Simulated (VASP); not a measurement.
## Core-hole spectrum of SrHI

Aim: an X-ray absorption edge of SrHI by the supercell core-hole method. The cell has space group P4/nmm. The start is a cell from a database of measured crystal structures.

Program: VASP 6.6.1. Level of theory: r2SCAN; plane waves and PAW (I, Sr_sv, H), in the first sound run; inputs show where later runs differ. Results are calculated unless marked as measured.

## Step 1: The host crystal

The structure is tetragonal, space group P4/nmm (No. 129). Conventional cell: a = 4.371 Å, b = 4.371 Å, c = 8.450 Å, α = 90.00°, β = 90.00°, γ = 90.00°. Nearest to I lie 4 Sr at 3.20 Å. Nearest to Sr lie 4 H at 2.76 Å and 4 I at 3.20 Å. Nearest to H lie 4 Sr at 2.76 Å. Farther neighbours and most contacts between anions are not listed.

Structure file:

```xyz
6
Lattice="4.3710 0.0000 0.0000 0.0000 4.3710 0.0000 0.0000 0.0000 8.4500" Properties=species:S:1:pos:R:3 pbc="T T T"
I     0.0000    2.1855    5.9150
I     2.1855    0.0000    2.5350
Sr    0.0000    2.1855    1.6900
Sr    2.1855    0.0000    6.7600
H     0.0000    0.0000    0.0000
H     2.1855    2.1855    0.0000
```

## Step 2: Relaxation

The atoms are relaxed first inside the given cell, which is kept (ISIF = 2), since core levels depend on the positions.

The input, INCAR:

```
SYSTEM = SrHI
PREC = Accurate
ENCUT = 400
EDIFF = 1E-06
NELM = 100
ISMEAR = 0
SIGMA = 0.05
LREAL = .FALSE.
ALGO = Normal
METAGGA = R2SCAN
LASPH = .TRUE.
NBANDS = 24
LWAVE = .FALSE.
LCHARG = .FALSE.
KPAR = 8
IBRION = 2
NSW = 60
ISIF = 2
EDIFFG = -0.01
```

The input, POSCAR:

```
SrHI
1.0
    4.3710000000      0.0000000000      0.0000000000
    0.0000000000      4.3710000000      0.0000000000
    0.0000000000      0.0000000000      8.4500000000
I Sr H
2 2 2
Direct
    0.0000000000      0.5000000000      0.7000000000
    0.5000000000      0.0000000000      0.3000000000
    0.0000000000      0.5000000000      0.2000000000
    0.5000000000      0.0000000000      0.8000000000
    0.0000000000      0.0000000000      0.0000000000
    0.5000000000      0.5000000000      0.0000000000
```

The input, KPOINTS:

```
Automatic mesh
0
Gamma
5 5 3
0 0 0
```

The projector-augmented-wave data sets are I, Sr_sv and H (PBE family, release 64).

Started as:

```console
> mpirun -np 8 vasp_std
```

The log of the run:

```text
[banner, memory and clock lines left out]
running    8 mpi-ranks, on    1 nodes
 distrk:  each k-point on    1 cores,    8 groups
 distr:  one band on    1 cores,    1 groups

 POSCAR found type information on POSCAR I SrH
 POSCAR found :  3 types and       6 ions
|                                                                             |
|           W    W    AA    RRRRR   N    N  II  N    N   GGGG   !!!           |
|           W    W   A  A   R    R  NN   N  II  NN   N  G    G  !!!           |
|           W    W  A    A  R    R  N N  N  II  N N  N  G       !!!           |
|           W WW W  AAAAAA  RRRRR   N  N N  II  N  N N  G  GGG   !            |
|           WW  WW  A    A  R   R   N   NN  II  N   NN  G    G                |
|           W    W  A    A  R    R  N    N  II  N    N   GGGG   !!!           |
|                                                                             |
|     For optimal performance we recommend to set                             |
|       NCORE = 2 up to number-of-cores-per-socket                            |
|     NCORE specifies how many cores store one orbital (NPAR=cpu/NCORE).      |
|     This setting can greatly improve the performance of VASP for DFT.       |
|     The default, NCORE=1 might be grossly inefficient on modern             |
|     multi-core architectures or massively parallel machines. Do your        |
|     Unfortunately you need to use the default for GW and RPA                |
|     calculations (for HF NCORE is supported but not extensively tested      |
|     yet).                                                                   |
|                                                                             |

|                                                                             |
|               ----> ADVICE to this user running VASP <----                  |
|                                                                             |
|     You enforced a specific xc type in the INCAR file but a different       |
|     [... a line on the potential file left out ...]
|     I HOPE YOU KNOW WHAT YOU ARE DOING!                                     |
|                                                                             |

 LDA part: xc-table for (None), standard interpolation
 POSCAR, INCAR and KPOINTS ok, starting setup
 FFT: planning ... GRIDC
 FFT: planning ... GRID_SOFT
 FFT: planning ... GRID
 WAVECAR not read
 entering main loop
       N       E                     dE             d eps       ncg     rms          rms(c)
DAV:   1     0.105049861182E+03    0.10505E+03   -0.14200E+04   576   0.107E+03
DAV:   2    -0.858158019759E+02   -0.19087E+03   -0.18610E+03   696   0.247E+02
DAV:   3    -0.102270451609E+03   -0.16455E+02   -0.16391E+02   952   0.602E+01
DAV:   4    -0.103316358116E+03   -0.10459E+01   -0.10420E+01   944   0.133E+01
DAV:   5    -0.103342572924E+03   -0.26215E-01   -0.26214E-01   848   0.166E+00    0.192E+01
DAV:   6    -0.935644742489E+02    0.97781E+01   -0.51937E+00   944   0.111E+01    0.107E+01
DAV:   7    -0.932102873807E+02    0.35419E+00   -0.26124E+00   760   0.740E+00    0.372E+00
DAV:   8    -0.932889360971E+02   -0.78649E-01   -0.45089E-01   720   0.307E+00    0.132E+00
DAV:   9    -0.932802650568E+02    0.86710E-02   -0.38991E-02   912   0.748E-01    0.772E-01
DAV:  10    -0.932788326886E+02    0.14324E-02   -0.19860E-02   752   0.664E-01    0.207E-01
DAV:  11    -0.932787612999E+02    0.71389E-04   -0.11385E-03   832   0.159E-01    0.119E-01
DAV:  12    -0.932789341336E+02   -0.17283E-03   -0.34119E-04   768   0.999E-02    0.372E-02
DAV:  13    -0.932789531923E+02   -0.19059E-04   -0.42802E-05   864   0.317E-02    0.106E-02
DAV:  14    -0.932789566363E+02   -0.34441E-05   -0.55065E-06   656   0.127E-02    0.405E-03
DAV:  15    -0.932789567232E+02   -0.86914E-07   -0.29108E-07   576   0.348E-03
   1 F= -.93278957E+02 E0= -.93278957E+02  d E =-.932790E+02
 curvature:   0.00 expect dE= 0.000E+00 dE for cont linesearch  0.000E+00
 trial: gam= 0.00000 g(F)=  0.466E+00 g(S)=  0.000E+00 ort = 0.000E+00 (trialstep = 0.100E+01)
 search vector abs. value=  0.466E+00
 bond charge predicted
       N       E                     dE             d eps       ncg     rms          rms(c)
DAV:   1    -0.935705275858E+02   -0.29157E+00   -0.37061E+01   576   0.341E+01    0.233E+00
DAV:   2    -0.937025502335E+02   -0.13202E+00   -0.14242E+00   680   0.763E+00    0.112E+00
DAV:   3    -0.937060919650E+02   -0.35417E-02   -0.54740E-02   912   0.922E-01    0.676E-01
DAV:   4    -0.937072623340E+02   -0.11704E-02   -0.19045E-03   776   0.271E-01    0.222E-01
DAV:   5    -0.937075000411E+02   -0.23771E-03   -0.48653E-04   944   0.120E-01    0.466E-02
DAV:   6    -0.937075048944E+02   -0.48533E-05   -0.23239E-05   736   0.313E-02    0.319E-02
DAV:   7    -0.937075098399E+02   -0.49455E-05   -0.10225E-05   760   0.191E-02    0.970E-03
DAV:   8    -0.937075113126E+02   -0.14728E-05   -0.38669E-06   648   0.118E-02    0.611E-03
DAV:   9    -0.937075113693E+02   -0.56643E-07   -0.35888E-07   528   0.380E-03
   2 F= -.93707511E+02 E0= -.93707511E+02  d E =-.428555E+00
[... from here on, the cycles between the ionic steps are left out ...]
   3 F= -.94393592E+02 E0= -.94393592E+02  d E =-.111464E+01
   4 F= -.94402334E+02 E0= -.94402334E+02  d E =-.112338E+01
   5 F= -.94402491E+02 E0= -.94402491E+02  d E =-.112353E+01
   6 F= -.94402868E+02 E0= -.94402868E+02  d E =-.376222E-03
   7 F= -.94403668E+02 E0= -.94403668E+02  d E =-.117665E-02
   8 F= -.94403806E+02 E0= -.94403806E+02  d E =-.131483E-02
   9 F= -.94403984E+02 E0= -.94403984E+02  d E =-.149236E-02
 curvature:  -6.26 expect dE=-0.239E-03 dE for cont linesearch -0.394E-07
 trial: gam= 0.02037 g(F)=  0.381E-04 g(S)=  0.000E+00 ort =-0.124E-05 (trialstep = 0.383E+01)
 search vector abs. value=  0.382E-04
 bond charge predicted
       N       E                     dE             d eps       ncg     rms          rms(c)
DAV:   1    -0.944037061056E+02    0.27779E-03   -0.46285E-02   576   0.120E+00    0.861E-02
DAV:   2    -0.944040511563E+02   -0.34505E-03   -0.17634E-03   688   0.272E-01    0.381E-02
DAV:   3    -0.944040553836E+02   -0.42272E-05   -0.79104E-05   944   0.336E-02    0.238E-02
DAV:   4    -0.944040560414E+02   -0.65786E-06   -0.30951E-06   672   0.100E-02
  10 F= -.94404056E+02 E0= -.94404056E+02  d E =-.723910E-04
 trial-energy change:   -0.000072  1 .order   -0.000064   -0.000146    0.000019
 step:   3.4912(harm=  3.3915)  dis= 0.00282  next Energy=   -94.404057 (dE=-0.732E-04)
 reached required accuracy - stopping structural energy minimisation
```

The job ended after 4.3 min (8 MPI ranks of Intel Xeon Platinum 8488C (Sapphire Rapids), shared host; peak memory 2.1 GiB).

Lines that name or quote the potential files are left out of all logs, and their timing lines are given in words.

Parts of OUTCAR (step 2):

```text
ion  position               nearest neighbor table
   1  0.000  0.500  0.700-   4 3.20   4 3.20   4 3.20   4 3.20   3 4.22   3 4.22
   2  0.500  0.000  0.300-   3 3.20   3 3.20   3 3.20   3 3.20   4 4.22   4 4.22
   3  0.000  0.500  0.200-   5 2.76   6 2.76   5 2.76   6 2.76   2 3.20   2 3.20   2 3.20   2 3.20
                             1 4.22   1 4.22   4 4.58   4 4.58   4 4.58   4 4.58
   4  0.500  0.000  0.800-   5 2.76   6 2.76   6 2.76   5 2.76   1 3.20   1 3.20   1 3.20   1 3.20
                             2 4.22   2 4.22   3 4.58   3 4.58   3 4.58   3 4.58
   5  0.000  0.000  0.000-   3 2.76   4 2.76   3 2.76   4 2.76
   6  0.500  0.500  0.000-   3 2.76   4 2.76   4 2.76   3 2.76

  LATTYP: Found a simple tetragonal cell.
 ALAT       =     4.3710000000
 C/A-ratio  =     1.9331960650

 Subroutine GETGRP returns: Found 16 space group operations
 (whereof  8 operations were pure point group operations)

The static configuration has the point symmetry D_2d.
 The point group associated with its full space group is D_4h.

 Found     12 irreducible k-points:

   k-points           NKPTS =     12   k-points in BZ     NKDIM =     12   number of bands    NBANDS=     24

   dimension x,y,z NGX =    30 NGY =   30 NGZ =   56
   dimension x,y,z NGXF=    60 NGYF=   60 NGZF=  112

   ENCUT  =  400.0 eV  29.40 Ry    5.42 a.u.   7.13  7.13 13.78*2*pi/ulx,y,z

   NELECT =      36.0000    total number of electrons

 k-points in reciprocal lattice and weights: Automatic mesh
   0.00000000  0.00000000  0.00000000       0.013
   0.20000000  0.00000000  0.00000000       0.053
   0.40000000  0.00000000  0.00000000       0.053
   0.20000000  0.20000000  0.00000000       0.053
   0.40000000  0.20000000  0.00000000       0.107
   0.40000000  0.40000000  0.00000000       0.053
   0.00000000  0.00000000  0.33333333       0.027
   0.20000000  0.00000000  0.33333333       0.107
   0.40000000  0.00000000  0.33333333       0.107
   0.20000000  0.20000000  0.33333333       0.107
   0.40000000  0.20000000  0.33333333       0.213
   0.40000000  0.40000000  0.33333333       0.107

 average (electrostatic) potential at core
       1 -97.8606       2 -97.8606       3 -42.7908       4 -42.7908       5 -33.5192
       6 -33.5192

 E-fermi :   1.8018

 k-point     1 :       0.0000    0.0000    0.0000
  band No.  band energies     occupation
    ...
     14       0.3759      2.00000
     15       0.4648      2.00000
     16       0.6504      2.00000
     17       0.8346      2.00000
     18       0.8346      2.00000
     19       5.6973      0.00000
     20       5.8959      0.00000
     21       6.8181      0.00000
     22       6.8181      0.00000
     23       7.3669      0.00000
    ...

 k-point     2 :       0.2000    0.0000    0.0000
  band No.  band energies     occupation
    ...
     14       0.3304      2.00000
     15       0.4174      2.00000
     16       0.7743      2.00000
     17       0.8038      2.00000
     18       1.2265      2.00000
     19       5.7857      0.00000
     20       6.1243      0.00000
     21       6.4984      0.00000
     22       6.5032      0.00000
     23       7.4988      0.00000
    ...

 k-point     3 :       0.4000    0.0000    0.0000
  band No.  band energies     occupation
    ...
     14      -0.1068      2.00000
     15       0.5147      2.00000
     16       0.6418      2.00000
     17       1.0911      2.00000
     18       1.2786      2.00000
     19       5.9401      0.00000
     20       6.2672      0.00000
     21       6.4859      0.00000
     22       6.7370      0.00000
     23       7.2061      0.00000
    ...

  Total       -0.6621656     -0.6621656      0.0442251      0.0000000      0.0000000     -0.0000000
  in kB       -6.5714142     -6.5714142      0.4388954      0.0000000      0.0000000     -0.0000000
  external PRESSURE =      -4.2346444 kB  Pullay stress =       0.0000000 kB

  energy-cutoff  :      400.00
  volume of cell :      161.44
      direct lattice vectors                 reciprocal lattice vectors
     4.371000000  0.000000000  0.000000000     0.228780599  0.000000000  0.000000000
     0.000000000  4.371000000  0.000000000     0.000000000  0.228780599  0.000000000
     0.000000000  0.000000000  8.450000000     0.000000000  0.000000000  0.118343195

 POSITION                                       TOTAL-FORCE (eV/Angst)
 -----------------------------------------------------------------------------------
      0.00000      2.18550      5.68504        -0.000000      0.000000     -0.000201
      2.18550      0.00000      2.76496        -0.000000     -0.000000      0.000201
      0.00000      2.18550      1.28561        -0.000000     -0.000000      0.003189
      2.18550      0.00000      7.16439         0.000000     -0.000000     -0.003189
      4.37100      0.00000      0.00000        -0.000000     -0.000000      0.000000
      2.18550      2.18550      0.00000        -0.000000     -0.000000      0.000000
 -----------------------------------------------------------------------------------
    total drift:                                0.000000      0.000000     -0.000000

  FREE ENERGIE OF THE ION-ELECTRON SYSTEM (eV)
  ---------------------------------------------------
  free  energy   TOTEN  =       -94.4040560414 eV

  energy  without entropy=      -94.4040560414  energy(sigma->0) =      -94.40405604

 reached required accuracy - stopping structural energy minimisation

[... 3 further parts left out ...]
```

CONTCAR:

```
SrHI
   1.00000000000000
     4.3710000000000004    0.0000000000000000    0.0000000000000000
     0.0000000000000000    4.3710000000000004    0.0000000000000000
     0.0000000000000000    0.0000000000000000    8.4499999999999993
  I               Sr              H
     2     2     2
Direct
     0.0000000000000000    0.5000000000000000    0.6727859424543462
     0.5000000000000000    0.0000000000000000    0.3272140575456536
     0.0000000000000000    0.5000000000000000    0.1521436909377243
     0.5000000000000000    0.0000000000000000    0.8478563090622758
     1.0000000000000000    0.0000000000000000    0.0000000000000000
     0.5000000000000000    0.5000000000000000    0.0000000000000000
```

The PAW data sets were made with PBE, which is usual practice but a small mismatch for other functionals. The run keeps the 16 symmetry operations of its start, so it cannot find a distortion of lower symmetry.

Relaxation path:

```csv
step,energy less that of the first step (eV),largest force (eV/Å)
1,0.0000,1.8350
2,-0.4286,1.5300
3,-1.1146,0.2133
4,-1.1234,0.0610
5,-1.1235,0.0434
6,-1.1239,0.0387
7,-1.1247,0.0295
8,-1.1248,0.0259
9,-1.1250,0.0162
10,-1.1251,0.0032
```

The atoms that moved most (Å):

```csv
atom,dx,dy,dz,length
Sr3,0.000,0.000,-0.404,0.404
Sr4,0.000,0.000,0.404,0.404
I2,0.000,0.000,0.230,0.230
I1,0.000,0.000,-0.230,0.230
```

The relaxed structure:

```xyz
6
Lattice="4.3710 0.0000 0.0000 0.0000 4.3710 0.0000 0.0000 0.0000 8.4500" Properties=species:S:1:pos:R:3 pbc="T T T"
I     0.0000    2.1855    5.6850
I     2.1855    0.0000    2.7650
Sr    0.0000    2.1855    1.2856
Sr    2.1855    0.0000    7.1644
H     0.0000    0.0000    0.0000
H     2.1855    2.1855    0.0000
```

Numbers from this step:

| Quantity | Value |
| --- | --- |
| free energy (TOTEN) | -94.4041 eV |
| Fermi energy | 1.802 eV |
| pressure | -0.4235 GPa |

At r2SCAN, with these data sets, the largest force is down to 0.0032 eV/Å.

[end of part 1 of 5]

[Lines on the potential files, build, host, timing and source positions are cut from VASP's logs without a mark.]

[Logs are printed without paths, hosts, clocks, repeated set-up lines and the standing remarks that a program may print on its own settings, such as how far it seeks lower states.]

[Hosts, paths, dates, database ids (printed as entryN), source tags and the programs' standing remarks are cut or masked in the printed files.]
